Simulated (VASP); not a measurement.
# LaBi in VASP: single point with PBEsol

Aim: the single point of LaBi with PBEsol.

All numbers are computed with VASP 6.6.1; they aren't measurements. Logs are shortened: lines on timing, memory, paths and dates and some standing lists are left out, and cuts for length are marked.

## (1) The cell of the first run

The cell holds a slab with vacuum, 6 atoms: a = 4.642 Å, b = 4.642 Å, c = 22.565 Å, α = 90.00°, β = 90.00°, γ = 90.00°.

## (2) Single point, PBEsol

INCAR

```
PREC = Accurate ; ENCUT = 520
EDIFF = 1E-7 ; ISMEAR = 1
SIGMA = 0.05 ; LREAL = F
LASPH = T ; NELM = 60
ALGO = Normal ; ISIF = 2
LWAVE = F ; LCHARG = T
LDIPOL = T ; IDIPOL = 3
DIPOL = 0.5 0.5 0.500 ; GGA = PS
LELF = T ; LVHAR = T
LVACPOTAV = T ; NBANDS = 48
```

KPOINTS

```
Automatic mesh
0
Gamma
  4 4 1
```

POSCAR

```
LaBi
1.0
    4.6421560185      0.0000000000      0.0000000000
    0.0000000000      4.6421560185      0.0000000000
    0.0000000000      0.0000000000     22.5650000000
La Bi
3 3
Direct
    0.0000000000      0.0000000000      0.3545313539
    0.5000000000      0.5000000000      0.5000000000
    0.0000000000      0.0000000000      0.6454686461
    0.5000000000      0.5000000000      0.3545313539
    0.0000000000      0.0000000000      0.5000000000
    0.5000000000      0.5000000000      0.6454686461
```

Potentials or basis: VASP PAW PBE potentials, release 64 (La, Bi_d).

Run with:

```bash
cat potpaw_PBE.64/La/POTCAR potpaw_PBE.64/Bi_d/POTCAR > POTCAR
mpirun -np 1 vasp_std > vasp.out
```

OUTCAR:

```text
PREC = Accurate
   ENCUT = 520
   EDIFF = 1E-7
   ISMEAR = 1
   LREAL = F
   LASPH = T
   NELM = 60
   ISIF = 2
   GGA = PS

 ion  position               nearest neighbor table
   1  0.000  0.000  0.355-   5 3.28   4 3.28   4 3.28   4 3.28   4 3.28
   2  0.500  0.500  0.500-   4 3.28   6 3.28   5 3.28   5 3.28   5 3.28   5 3.28
   3  0.000  0.000  0.645-   5 3.28   6 3.28   6 3.28   6 3.28   6 3.28
   4  0.500  0.500  0.355-   2 3.28   1 3.28   1 3.28   1 3.28   1 3.28
   5  0.000  0.000  0.500-   1 3.28   3 3.28   2 3.28   2 3.28   2 3.28   2 3.28
   6  0.500  0.500  0.645-   2 3.28   3 3.28   3 3.28   3 3.28   3 3.28

  LATTYP: Found a simple tetragonal cell.
 ALAT       =     4.6421560185
 C/A-ratio  =     4.8608878956

  Lattice vectors:

 A1 = (   4.6421560185,   0.0000000000,   0.0000000000)
 A2 = (   0.0000000000,   4.6421560185,   0.0000000000)
 A3 = (   0.0000000000,   0.0000000000,  22.5650000000)

Analysis of symmetry for initial positions (statically):
=====================================================================
 Subroutine PRICEL returns:
 Original cell was already a primitive cell.

 Routine SETGRP: Setting up the symmetry group for a
 simple tetragonal supercell.

 Subroutine GETGRP returns: Found 16 space group operations
 (whereof 16 operations were pure point group operations)
 out of a pool of 16 trial point group operations.

The static configuration has the point symmetry D_4h.

Analysis of symmetry for dynamics (positions and initial velocities):
=====================================================================
 Subroutine PRICEL returns:
 Original cell was already a primitive cell.

 Routine SETGRP: Setting up the symmetry group for a
 simple tetragonal supercell.

 Subroutine GETGRP returns: Found 16 space group operations
 (whereof 16 operations were pure point group operations)
 out of a pool of 16 trial point group operations.

The dynamic configuration has the point symmetry D_4h.

 Subroutine INISYM returns: Found 16 space group operations
 (whereof 16 operations are pure point group operations),
 and found     1 'primitive' translations

----------------------------------------------------------------------------------------

                                     Primitive cell

  volume of cell :     486.2670

  direct lattice vectors                    reciprocal lattice vectors
     4.642156018  0.000000000  0.000000000     0.215417146  0.000000000  0.000000000
     0.000000000  4.642156018  0.000000000     0.000000000  0.215417146  0.000000000
     0.000000000  0.000000000 22.565000000     0.000000000  0.000000000  0.044316419

  length of vectors
     4.642156018  4.642156018 22.565000000     0.215417146  0.215417146  0.044316419

  position of ions in fractional coordinates (direct lattice)
     0.000000000  0.000000000  0.354531354
     0.500000000  0.500000000  0.500000000
     0.000000000  0.000000000  0.645468646
     0.500000000  0.500000000  0.354531354
     0.000000000  0.000000000  0.500000000
     0.500000000  0.500000000  0.645468646

  ion indices of the primitive-cell ions
   primitive index   ion index
                 1           1
                 2           2
                 3           3
                 4           4
                 5           5
                 6           6

----------------------------------------------------------------------------------------

 KPOINTS: Automatic mesh

Automatic generation of k-mesh.
 Grid dimensions read from file:
 generate k-points for:    4    4    1

 Generating k-lattice:

  Cartesian coordinates                     Fractional coordinates (reciprocal lattice)
     0.053854286  0.000000000  0.000000000     0.250000000  0.000000000  0.000000000
     0.000000000  0.053854286  0.000000000     0.000000000  0.250000000  0.000000000
     0.000000000  0.000000000  0.044316419     0.000000000  0.000000000  1.000000000

  Length of vectors
     0.053854286  0.053854286  0.044316419

  Shift w.r.t. Gamma in fractional coordinates (k-lattice)
     0.000000000  0.000000000  0.000000000

 Subroutine IBZKPT returns following result:
 ===========================================

 Found      6 irreducible k-points:

 Following reciprocal coordinates:
            Coordinates               Weight
  0.000000  0.000000  0.000000      1.000000
  0.250000  0.000000  0.000000      4.000000
  0.500000  0.000000  0.000000      2.000000
  0.250000  0.250000  0.000000      4.000000
  0.500000  0.250000  0.000000      4.000000
  0.500000  0.500000  0.000000      1.000000
   k-points           NKPTS =      6   k-points in BZ     NKDIM =      6   number of bands    NBANDS=     48
   number of dos      NEDOS =    301   number of ions     NIONS =      6
   total plane-waves  NPLWV = 217728
   dimension x,y,z NGX =    36 NGY =   36 NGZ =  168
   dimension x,y,z NGXF=    72 NGYF=   72 NGZF=  336
   ions per type =               3   3
   NGX,Y,Z   is equivalent  to a cutoff of  12.89, 12.89, 12.38 a.u.
   NGXF,Y,Z  is equivalent  to a cutoff of  25.78, 25.78, 24.75 a.u.
 SYSTEM =  unknown system
   PREC   = accura    normal or accurate (medium, high low for compatibility)
   ISTART =      0    job   : 0-new  1-cont  2-samecut
   ICHARG =      2    charge: 1-file 2-atom 10-const
   ISPIN  =      1    spin polarized calculation?
   LNONCOLLINEAR =      F non collinear calculations
   LSORBIT =      F    spin-orbit coupling
   LASPH  =      T    aspherical Exc in radial PAW
   ENCUT  =  520.0 eV  38.22 Ry    6.18 a.u.   8.63  8.63 41.96*2*pi/ulx,y,z
   NELM   =     60;   NELMIN=  2; NELMDL= -5     # of ELM steps
   EDIFF  = 0.1E-06   stopping-criterion for ELM
   LREAL  =      F    real-space projection
   EDIFFG = 0.1E-05   stopping-criterion for IOM
   NSW    =      0    number of steps for IOM
   IBRION =     -1    ionic relax: 0-MD 1-quasi-New 2-CG
   NFREE  =      0    steps in history (QN), initial steepest desc. (CG)
   ISIF   =      2    stress and relaxation
   ISYM   =      2    0-nonsym 1-usesym 2-fastsym
   POTIM  = 0.5000    time-step for ionic-motion
   TEBEG  =    0.0;   TEEND  =   0.0 temperature during run
   PSTRESS=    0.0 pullay stress
   NELECT =      78.0000    total number of electrons
   NUPDOWN=      -1.0000    fix difference up-down
   EMIN   =  10.00;   EMAX   =-10.00  energy-range for DOS
   EFERMI =   0.00;   METHOD = LEGACY
   ISMEAR =     1;   SIGMA  =   0.05  broadening in eV -4-tet -1-fermi 0-gaus
   EFERMI_NEDOS =   21; number of points for ismear=-14 and -15
   IALGO  =     38    algorithm
   IMIX   =      4    mixing-type and parameters
     AMIX     =   0.40;   BMIX     =  1.00
     AMIX_MAG =   1.60;   BMIX_MAG =  1.00
  volume/ion in A,a.u.               =      81.04       546.92
  Fermi-wavevector in a.u.,A,eV,Ry     =   0.889504  1.680920 10.765175  0.791218
  Thomas-Fermi vector in A             =   2.011074
   LORBIT       =      0    0 simple, 1 ext, 2 COOP (PROOUT), +10 PAW based schemes
   GGA     = PS    functional components
   LHFCALC =     F    Hartree Fock is set to
   AEXX    =    0.0000 exact exchange contribution
   IVDW    =     0    specifies the selected vdW correction
   LEPSILON=     F    determine dielectric tensor
   LRPA    =     F    only Hartree local field effects (RPA)
 non-spin polarized calculation
 Methfessel and Paxton  Order N= 1 SIGMA  =   0.05
  energy-cutoff  :      520.00
  volume of cell :      486.27
 maximum number of plane-waves:     13126
 NGX is ok and might be reduce to    36
   NGX = 17   NGY = 17   NGZ = 83

 dipolmoment           0.000000      0.000000     -0.000000 electrons x Angstroem

 number of electron      77.9999994 magnetization

 dipolmoment           0.000000      0.000000      0.000000 electrons x Angstroem

 Free energy of the ion-electron system (eV)
  ---------------------------------------------------
  ext. energy  EPLUGINS =         0.00000000
  ---------------------------------------------------
  free energy    TOTEN  =       -33.74122252 eV

  energy without entropy =      -33.73968406  energy(sigma->0) =      -33.74070970

 E-fermi :   1.2075     XC(G=0):  -4.8670

 val. band max:        1.2072425726   @ k =   0.0000   0.0000   0.0000
 cond. band min:       1.2514571534   @ k =   0.0000   0.0000   0.0000
 fundamental gap:      0.0442145808
 Fermi energy:         1.2074732185

 k-point     1 :       0.0000    0.0000    0.0000
  band No.  band energies     occupation
      1     -32.0135      2.00000
      2     -32.0130      2.00000
      3     -31.6140      2.00000
      4     -20.5954      2.00000
      5     -20.5874      2.00000
      6     -20.5387      2.00000
[... 40 lines left out ...]
     47       2.7189      0.00000
     48       2.8086      0.00000

 k-point     2 :       0.2500    0.0000    0.0000
  band No.  band energies     occupation
      1     -32.0104      2.00000
      2     -32.0099      2.00000
      3     -31.6108      2.00000
      4     -20.5996      2.00000
      5     -20.5982      2.00000
      6     -20.5356      2.00000
[... 40 lines left out ...]
     47       2.7800      0.00000
     48       2.7937      0.00000

 k-point     3 :       0.5000    0.0000    0.0000
  band No.  band energies     occupation
      1     -32.0073      2.00000
      2     -32.0069      2.00000
      3     -31.6077      2.00000
      4     -20.6089      2.00000
      5     -20.6041      2.00000
      6     -20.5366      2.00000
[... 40 lines left out ...]
     47       2.7808      0.00000
     48       2.7919      0.00000

 k-point     4 :       0.2500    0.2500    0.0000
  band No.  band energies     occupation
      1     -32.0081      2.00000
      2     -32.0077      2.00000
      3     -31.6085      2.00000
      4     -20.6051      2.00000
      5     -20.5903      2.00000
      6     -20.5350      2.00000
[... 40 lines left out ...]
     47       2.7530      0.00000
     48       2.7982      0.00000

 k-point     5 :       0.5000    0.2500    0.0000
  band No.  band energies     occupation
      1     -32.0058      2.00000
      2     -32.0054      2.00000
      3     -31.6061      2.00000
      4     -20.5992      2.00000
      5     -20.5941      2.00000
      6     -20.5359      2.00000
[... 40 lines left out ...]
     47       2.7709      0.00000
     48       2.7768      0.00000

 k-point     6 :       0.5000    0.5000    0.0000
  band No.  band energies     occupation
      1     -32.0042      2.00000
      2     -32.0038      2.00000
      3     -31.6045      2.00000
      4     -20.5946      2.00000
      5     -20.5789      2.00000
      6     -20.5353      2.00000
[... 40 lines left out ...]
     47       2.8149      0.00000
     48       2.8220      0.00000

------------------------ aborting loop because EDIFF is reached ----------------------------------------

  FORCE on cell =-STRESS in cart. coord.  units (eV):
  Direction    XX          YY          ZZ          XY          YZ          ZX
  --------------------------------------------------------------------------------------
  -------------------------------------------------------------------------------------
  Total       -2.4030768     -2.4030768     -1.8836606      0.0000000     -0.0000000     -0.0000000
  in kB       -7.9177799     -7.9177799     -6.2063811      0.0000000     -0.0000000     -0.0000000
  external PRESSURE =      -7.3473136 kB  Pullay stress =       0.0000000 kB

 VOLUME and BASIS-vectors are now :
 -----------------------------------------------------------------------------
  energy-cutoff  :      520.00
  volume of cell :      486.27
      direct lattice vectors                 reciprocal lattice vectors
     4.642156018  0.000000000  0.000000000     0.215417146  0.000000000  0.000000000
     0.000000000  4.642156018  0.000000000     0.000000000  0.215417146  0.000000000
     0.000000000  0.000000000 22.565000000     0.000000000  0.000000000  0.044316419

 POSITION                                       TOTAL-FORCE (eV/Angst)
 -----------------------------------------------------------------------------------
      0.00000      0.00000      8.00000         0.000000     -0.000000      0.474402
      2.32108      2.32108     11.28250         0.000000      0.000000     -0.000000
      0.00000      0.00000     14.56500        -0.000000      0.000000     -0.474402
      2.32108      2.32108      8.00000        -0.000000     -0.000000     -0.199023
      0.00000      0.00000     11.28250         0.000000      0.000000     -0.000000
      2.32108      2.32108     14.56500         0.000000      0.000000      0.199023
 -----------------------------------------------------------------------------------
    total drift:                                0.000000      0.000000      0.000000

  FREE ENERGIE OF THE ION-ELECTRON SYSTEM (eV)
  ---------------------------------------------------
  free  energy   TOTEN  =       -33.7412225184 eV

  energy  without entropy=      -33.7396840595  energy(sigma->0) =      -33.74070970

 vacuum level on the upper side and lower side of the slab         4.598         4.598
```

Run time: 6.6 min. Hardware: 1 thread of AMD EPYC 7R43 (Zen 3), shared host; peak memory 0.5 GiB.

What came out:

```yaml
Free_energy: -33.7412 eV
Largest_force: 0.474 eV/Å
Band_gap_on_the_k_mesh: zero (filled and empty bands touch)
```

Forces on the atoms (eV/Å):
```
La   0.000  0.000  0.474
La   0.000  0.000  0.000
La   0.000  0.000 -0.474
Bi   0.000  0.000 -0.199
Bi   0.000  0.000  0.000
Bi   0.000  0.000  0.199
```

Caveat: the PAW data sets were made with another functional, which shifts forces and pressure a little; spin-orbit coupling is left out, which moves the levels of the heavy elements.

The gap in the log of VASP goes by the Fermi energy; the results here count the filled bands.